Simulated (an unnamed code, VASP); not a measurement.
## Cross-check of Mo2C between VASP and the unnamed code

Aim: how closely do two programs agree when they are given the same cell, functional and k mesh? The cell is taken from a series of runs on this material, whose earlier steps may have relaxed, scaled, displaced or heated it; both programs get it as it stands.

Main program and level: unnamed code; plane waves, with VASP 6.6.1 beside it; PBEsol.

**1. Set-up**

It takes space group Pbcn (No. 60, orthorhombic). The conventional cell has a = 4.735 Å, b = 6.025 Å, c = 5.210 Å, α = 90.00°, β = 90.00°, γ = 90.00°. Nearest to Mo lie 3 C at 2.09 to 2.12 Å. Nearest to C lie 6 Mo at 2.09 to 2.12 Å. Farther neighbours are not listed.

Structure file:

```cif
data_structure
_symmetry_space_group_name_H-M 'P 1'
_symmetry_Int_Tables_number 1
_cell_length_a 4.7350
_cell_length_b 6.0250
_cell_length_c 5.2100
_cell_angle_alpha 90.000
_cell_angle_beta 90.000
_cell_angle_gamma 90.000
_cell_volume 148.63
loop_
_atom_site_label
_atom_site_type_symbol
_atom_site_fract_x
_atom_site_fract_y
_atom_site_fract_z
_atom_site_occupancy
Mo1 Mo 0.24500 0.12500 0.08300 1
Mo2 Mo 0.25500 0.37500 0.58300 1
Mo3 Mo 0.74500 0.37500 0.91700 1
Mo4 Mo 0.75500 0.12500 0.41700 1
Mo5 Mo 0.75500 0.87500 0.91700 1
Mo6 Mo 0.74500 0.62500 0.41700 1
Mo7 Mo 0.25500 0.62500 0.08300 1
Mo8 Mo 0.24500 0.87500 0.58300 1
C9 C 0.00000 0.37500 0.25000 1
C10 C 0.50000 0.12500 0.75000 1
C11 C 0.00000 0.62500 0.75000 1
C12 C 0.50000 0.87500 0.25000 1
```

**2. The unnamed code: single point, PBEsol**

The unnamed code runs on its PAW soft_1 files.

With cell and atoms fixed, the geometry can't cause a difference; cores, projectors, grids and the points listed under the comparison can.

File input.yaml:

```yaml
crystal:
  lattice:
    - [4.735, 0.0, 0.0]
    - [0.0, 6.025, 0.0]
    - [0.0, 0.0, 5.21]
  atoms:
    - { symbol: Mo, position: [0.245, 0.125, 0.083] }
    - { symbol: Mo, position: [0.255, 0.375, 0.583] }
    - { symbol: Mo, position: [0.745, 0.375, 0.917] }
    - { symbol: Mo, position: [0.755, 0.125, 0.417] }
    - { symbol: Mo, position: [0.755, 0.875, 0.917] }
    - { symbol: Mo, position: [0.745, 0.625, 0.417] }
    - { symbol: Mo, position: [0.255, 0.625, 0.083] }
    - { symbol: Mo, position: [0.245, 0.875, 0.583] }
    - { symbol: C, position: [0.0, 0.375, 0.25] }
    - { symbol: C, position: [0.5, 0.125, 0.75] }
    - { symbol: C, position: [0.0, 0.625, 0.75] }
    - { symbol: C, position: [0.5, 0.875, 0.25] }
kpoints:
  mp_grid: { grid: [4, 4, 4] }
hamiltonian:
  xc: pbesol
  pseudopotentials: { kind: paw, paw: { folder: soft_1 }, xc_functional: pbe }
scf:
  occupations: { method: gaussian, width: 0.1 }
output:
  forces: true
  stress: true
  eigenvalues: true
```

On the command line:

```
dft run input.yaml --threads 16 --pin off --max-ram 92160MiB --backend cuda --events-out ev --progress --plain --runs-dir out --max-vram 78GiB
```

Numbers of over 12 decimals in the logs are rounded to 6 here.

What it wrote:

```text
Engine: dft, aarch64-unknown-linux-gnu
Pseudopotentials: kind: paw
Pseudopotential: Mo, paw, valence charge 14, recommended cutoff 420 eV (normal), soft_1/Mo.paw
Pseudopotential: C, paw, valence charge 4, recommended cutoff 420 eV (normal), soft_1/C.paw
Functional definition: PBEsol
  exchange = pbesol_x
  correlation = pbesol_c
device memory: the entry about to start is reckoned to put 3.9 GiB on a device that reports 174.7 GiB free (of which the cap on the GPU budget leaves the run 78.0 GiB)
GPU FFT provider: cuFFT
GPU libraries: cuBLAS 13.8.1, cuFFT 12.4.0, cuSOLVER 12.3.2
GPU matrix products: emulated (plane waves: as basis.precision tells), large ones in fixed point in workspaces of 1.00 GiB
Crystal: 12 atoms, lattice volume = 148.633 Å³
Basis set: ecut = 420 eV, 2911 PW (Γ), exchange–correlation on 64×90×72 points (8 copies of the dense FFT grid, shifted against one another)
Bands: 77, of which v1, the nominal top of the filled ones, is band 64 counted from 1 (63 counted from 0)
Symmetry: 8 space group operations
Space group: Pbcn (ITA 60), of the structure as read, at distance tolerance 5.3e-5 Å
k-points: 27 of 64
Non-local potential: Mo, projectors of the file, l = 0: 3, l = 1: 2, l = 2: 2, l = 3: 1
Non-local potential: C, projectors of the file, l = 0: 2, l = 1: 2, l = 2: 1
PAW form: soft (Blöchl's): semilocal exchange-correlation on the pseudo side does not see the compensation charge
PAW frozen core: Mo, regenerated for the run's functional, and the local potential with it (the file was generated under x = pbe(κ = 0.804, μ = 0.219515), c = pbe(β = 0.066725))
PAW frozen core: C, regenerated for the run's functional, and the local potential with it (the file was generated under x = pbe(κ = 0.804, μ = 0.219515), c = pbe(β = 0.066725))
PAW one-centre angular grid: Mo, 590 points (default); XC on 64 Gauss nodes
PAW one-centre angular grid: C, 110 points (default); XC on 64 Gauss nodes
Initial density: superposition of atomic densities (chi_scale 0.1, normalization cell, long waves kept (reshape's long-wave potential 0.00 eV rms))
Initial wavefunctions: pseudopotential atomic-orbital guess
GPU buffer pool allocated for 51840 grid points (all kernels)
GPU transforms: local potential and band sums: pruned to the plane-wave sphere, on 32×45×36
Functional: x = pbesol(κ = 0.804, μ = 0.123457), c = pbesol(β = 0.046)
SCF iter   1: F=—  HF=-40183.497483 eV  |F-HF|=—  |Δ(HF+E_count)|=         —  Δρ=1.60e-1  dr2=5.31e1  ethr=3.10e-3  ⟨swp⟩=5.0  Hψ=6635  notcnv=0
preconditioner: auto → Kerker (q_TF=auto, 2.661 Å⁻¹)  [metal: Δε(μ)=0.056 eV  Ē_g=7.295 eV  σ=0.100 eV  W_gap=0.30  n_scr=44 (ndim 8)  ℏωp=24.4 eV  f_vac=0.000  D(μ)=7.19/eV (n_scr^D=72)]
SCF iter   2: F=—  HF=-40171.383154 eV  |F-HF|=—  |Δ(HF+E_count)|=    1.21e1  Δρ=6.76e-2  dr2=8.87e0  ethr=3.10e-3  ⟨swp⟩=3.0  Hψ=4225  notcnv=0  defer=135
SCF iter   3: F=—  HF=-40169.032393 eV  |F-HF|=—  |Δ(HF+E_count)|=    2.35e0  Δρ=1.57e-2  dr2=1.64e-1  ethr=3.10e-3  ⟨swp⟩=2.0  Hψ=3474  notcnv=0  defer=135
SCF iter   4: F=—  HF=-40169.026956 eV  |F-HF|=—  |Δ(HF+E_count)|=   5.44e-3  Δρ=3.00e-3  dr2=1.58e-2  ethr=1.28e-4  ⟨swp⟩=2.0  Hψ=2692  notcnv=0  defer=135
SCF iter   5: F=—  HF=-40169.023559 eV  |F-HF|=—  |Δ(HF+E_count)|=   3.40e-3  Δρ=3.57e-4  dr2=1.32e-4  ethr=1.24e-5  ⟨swp⟩=2.0  Hψ=2814  notcnv=0  defer=135
SCF iter   6: F=—  HF=-40169.022904 eV  |F-HF|=—  |Δ(HF+E_count)|=   6.55e-4  Δρ=6.70e-5  dr2=3.77e-6  ethr=1.03e-7  ⟨swp⟩=2.6  Hψ=3711  notcnv=0  defer=135
SCF iter   7: F=—  HF=-40169.023627 eV  |F-HF|=—  |Δ(HF+E_count)|=   7.24e-4  Δρ=1.17e-5  dr2=1.67e-7  ethr=2.94e-9  ⟨swp⟩=2.3  Hψ=3032  notcnv=0  defer=135
SCF iter   8: F=-40169.023627 eV  HF=-40169.023627 eV  |F-HF|=2.98e-9  |Δ(HF+E_count)|=   2.84e-8  Δρ=2.34e-6  dr2=7.87e-9  ethr=7.81e-11  ⟨swp⟩=10.9  Hψ=10395  notcnv=0
SCF 1 converged in 8 iterations: F = -40169.023627 eV  dr2 = 7.87e-9
  greatest PAW one-centre occupation: 0.999 electrons in one spin orbital (limit 2), on the Mo atom at site 7 (counted from 0), in its partial waves of l = 0
SCF converged after 8 iterations
Free energy (F): -40169.023627 eV
Harris-Foulkes:  -40169.023627 eV  (|F-HF|=2.98e-9)
Internal energy: -40168.983992 eV  (E = F + TS)
E sigma→0 (E₀):  -40169.003810 eV
Entropy (-TS):   -0.039635 eV (-3.303 meV/atom)
Fermi energy:    19.796315 eV
--- Per-component energies (eV) ---
  E_band       = -445.765627
  E_kinetic    = 3724.509852
  E_local      = -6699.571502  (includes V_loc(G=0)·N_el)
  E_nonlocal   = 1290.062965
  E_hartree    = 2270.719943
  E_xc         = -1591.770505
  E_vxc        = -1989.290872  (∫ρ·V_xc dr)
  E_paw        = -25615.406867  (= ΣΔE_a)
  E_vpaw       = -1312.916959  (= ΣTr[D̂ρ^β])
  E_aug_tail   = 0.000473  (compensation charges beyond the density's cutoff)
  E_ewald      = -13549.287151
  E_core_change = 1.758801  (= ΣΔE_core)
  E_smearing   = -0.039635  (= −TS)
  E_closure    = 0.000000  (closes the sum)
  Σ components = -40169.023627   (vs F -40169.023627, Δ=0.00e0)
--- Forces (eV/Å), atoms counted from 1 ---
  atom   1  Mo     0.42797948    -0.36018322    -0.25094899
  atom   2  Mo    -0.42797948     0.36018322    -0.25094899
  atom   3  Mo     0.42797948     0.36018322     0.25094899
  atom   4  Mo    -0.42797948    -0.36018322     0.25094899
  atom   5  Mo    -0.42797948     0.36018322     0.25094899
  atom   6  Mo     0.42797948    -0.36018322     0.25094899
  atom   7  Mo    -0.42797948    -0.36018322    -0.25094899
  atom   8  Mo     0.42797948     0.36018322    -0.25094899
  atom   9  C     -0.00000000     0.46972359     0.00000000
  atom  10  C      0.00000000    -0.46972359     0.00000000
  atom  11  C      0.00000000    -0.46972359     0.00000000
  atom  12  C     -0.00000000     0.46972359    -0.00000000
  max |Σ_I F_I| component: 1.11e-16 eV/Å
--- Stress (GPa, compression-positive) ---
       -4.418465       0.000000       0.000000
        0.000000      -3.833253       0.000000
        0.000000       0.000000      -6.001357
  P = ⅓ Tr σ = -4.7510 GPa (-47.510 kbar)
--- Band table (eV; the first three rows and the last of 27) ---
  k-point 0: bands = [... 60 lower, 18.6523, 18.6637, 18.9676, 19.0797, 19.0836, 20.2292, 20.5110, 20.7432, ... 9 higher]
  k-point 1: bands = [... 60 lower, 18.7488, 18.8775, 19.0323, 19.5144, 20.0292, 20.3999, 20.7986, 20.8645, ... 9 higher]
  k-point 2: bands = [... 60 lower, 19.3371, 19.3371, 19.8086, 19.8086, 20.0766, 20.0766, 20.4357, 20.4357, ... 9 higher]
  k-point 26: bands = [... 60 lower, 18.8886, 18.8886, 18.8886, 18.8886, 19.1548, 19.1548, 19.1548, 19.1548, ... 9 higher]
```

The job ended after 1.1 s (1 × NVIDIA GB200 (shared by up to 2 runs) with 16 threads of Arm Neoverse V2, shared host; peak memory 1.2 GiB).

Reading the cycles: dr2 is the Hartree energy of the density residual (eV), the measure of convergence; HF is the Harris–Foulkes estimate of the energy, which meets the free energy F at convergence.

The run ends at a pressure of -4.75 GPa, with forces up to 0.61 eV/Å.

**3. VASP: single point, PBEsol**

The same cell, functional, mesh and smearing now go to VASP, with its own data sets.

Lines of VASP's logs that name or quote its potential files are left out.

File INCAR:

```
SYSTEM = Mo2C
PREC = Accurate
ENCUT = 600
EDIFF = 1E-06
NELM = 120
ISMEAR = 0
SIGMA = 0.1
LREAL = .FALSE.
ALGO = Normal
GGA = PS
NBANDS = 79
LASPH = .TRUE.
LORBIT = 11
LWAVE = .FALSE.
LCHARG = .FALSE.
ISIF = 2
GGA_COMPAT = .FALSE.
KPAR = 2
```

File POSCAR:

```
Mo2C
1.0
    4.7350000000      0.0000000000      0.0000000000
    0.0000000000      6.0250000000      0.0000000000
    0.0000000000      0.0000000000      5.2100000000
Mo C
8 4
Direct
    0.2450000000      0.1250000000      0.0830000000
    0.2550000000      0.3750000000      0.5830000000
    0.7450000000      0.3750000000      0.9170000000
    0.7550000000      0.1250000000      0.4170000000
    0.7550000000      0.8750000000      0.9170000000
    0.7450000000      0.6250000000      0.4170000000
    0.2550000000      0.6250000000      0.0830000000
    0.2450000000      0.8750000000      0.5830000000
    1.0000000000      0.3750000000      0.2500000000
    0.5000000000      0.1250000000      0.7500000000
    1.0000000000      0.6250000000      0.7500000000
    0.5000000000      0.8750000000      0.2500000000
```

File KPOINTS:

```
Automatic mesh
0
Gamma
4 4 4
0 0 0
```

Potentials, in the order of the species: Mo_sv and C (PBE family, release 64).

On the command line:

```
mpirun -np 2 vasp_std
```

What it wrote:

```text
[banner, memory and clock lines left out]
running    2 mpi-ranks, on    1 nodes
 distrk:  each k-point on    1 cores,    2 groups
 distr:  one band on    1 cores,    1 groups

 POSCAR found type information on POSCAR MoC
 POSCAR found :  2 types and      12 ions
|                                                                             |
|               ----> ADVICE to this user running VASP <----                  |
|                                                                             |
|     You enforced a specific xc type in the INCAR file but a different       |
|     [... a line on the potential file left out ...]
|     I HOPE YOU KNOW WHAT YOU ARE DOING!                                     |
|                                                                             |

 LDA part: xc-table for (Slater+PW92), standard interpolation
 POSCAR, INCAR and KPOINTS ok, starting setup
 FFT: planning ... GRIDC
 FFT: planning ... GRID_SOFT
 FFT: planning ... GRID
 WAVECAR not read
 entering main loop
       N       E                     dE             d eps       ncg     rms          rms(c)
DAV:   1     0.167020135937E+04    0.16702E+04   -0.84403E+04  4266   0.190E+03
DAV:   2    -0.603335622839E+02   -0.17305E+04   -0.16790E+04  4543   0.558E+02
DAV:   3    -0.150861223952E+03   -0.90528E+02   -0.87163E+02  5708   0.117E+02
DAV:   4    -0.153150460566E+03   -0.22892E+01   -0.22475E+01  5100   0.149E+01
DAV:   5    -0.153208653068E+03   -0.58193E-01   -0.58024E-01  5294   0.219E+00    0.743E+01
DAV:   6    -0.135663966338E+03    0.17545E+02   -0.11528E+02  5065   0.334E+01    0.143E+01
DAV:   7    -0.135160915461E+03    0.50305E+00   -0.44166E+00  4966   0.684E+00    0.772E+00
DAV:   8    -0.135074571798E+03    0.86344E-01   -0.75742E-01  4900   0.245E+00    0.117E+00
DAV:   9    -0.135053967118E+03    0.20605E-01   -0.26212E-01  5381   0.123E+00    0.621E-01
DAV:  10    -0.135047779642E+03    0.61875E-02   -0.52847E-02  5189   0.669E-01    0.167E-01
DAV:  11    -0.135047528379E+03    0.25126E-03   -0.28526E-03  5000   0.174E-01    0.502E-02
DAV:  12    -0.135047552038E+03   -0.23659E-04   -0.26102E-04  5115   0.480E-02    0.194E-02
DAV:  13    -0.135047545092E+03    0.69463E-05   -0.26175E-05  4342   0.139E-02    0.457E-03
DAV:  14    -0.135047544942E+03    0.14935E-06   -0.49318E-06  3713   0.544E-03
   1 F= -.13504754E+03 E0= -.13502777E+03  d E =-.395538E-01
```

[end of part 1 of 2]

[Lines on the potential files, build, host, timing and source positions are cut from VASP's logs without a mark.]

[Logs are printed without paths, hosts, clocks, repeated set-up lines and the standing remarks that a program may print on its own settings, such as how far it seeks lower states.]

[Hosts, paths, dates, database ids (printed as entryN), source tags and the programs' standing remarks are cut or masked in the printed files.]

[VASP runs that did not converge can be left out without a line of their own.]
